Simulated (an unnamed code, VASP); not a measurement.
**Two plane-wave programs on SnF4**

```
Sn F
1.0
    -2.02500    2.02500    3.96500
     2.02500   -2.02500    3.96500
     2.02500    2.02500   -3.96500
Sn F
1 4
Direct
  0.96847 0.96847 0.00000
  0.23700 0.23700 0.00000
  0.76300 0.76300 0.00000
  0.50000 0.00000 0.50000
  0.00000 0.50000 0.50000
```

Change from the starting cell: all Sn atoms moved -0.250 Å, as atom 1 towards its neighbour atom 2 (F) at 1.879 Å.

Alike in both runs: task single point; functional PBEsol; k mesh 8 × 8 × 8; occupations gaussian, width 0.05 eV; no spin polarisation.

|  | VASP | unnamed code |
| --- | --- | --- |
| version | VASP 6.6.1 | unnamed code |
| potentials or method | VASP PAW PBE potentials, release 64 (Sn_d, F), cutoff 520 eV | scalar-relativistic, plane waves, PAW |
| valence electrons in the cell | 42 | 42 |

|  | VASP | unnamed code | unnamed code less VASP |
| --- | --- | --- | --- |
| gap on the k mesh at the Fermi level (eV) | 2.91 | 2.95 | +0.036 |
| least direct gap on the mesh (eV) | 3.02 | 3.06 | +0.037 |
| pressure (GPa) | 13.9 | 14.5 | +0.60 |
| traceless stress, the component that is largest in VASP (GPa) | 23.10 | 24.89 | +1.791 |
| rms of the force components (eV/Å) | 5.014 | 5.236 | +0.2222 |

VASP's potentials were made for PBE, not for PBEsol. Atom by atom the forces differ by 0.222 eV/Å (rms over components).

How long it took:

- unnamed code: 5.9 s of wall time on 1 thread (processor not recorded), started by `dft run input.yaml --threads 1 --pin off --max-ram 1228MiB --backend cpu --events-out ev --progress --plain --runs-dir out`.

Each time is that of a single run on a host shared with other jobs, which can slow it. A run may also have computed things that aren't shown. The unnamed code was a development build. These times show the scale of the cost.
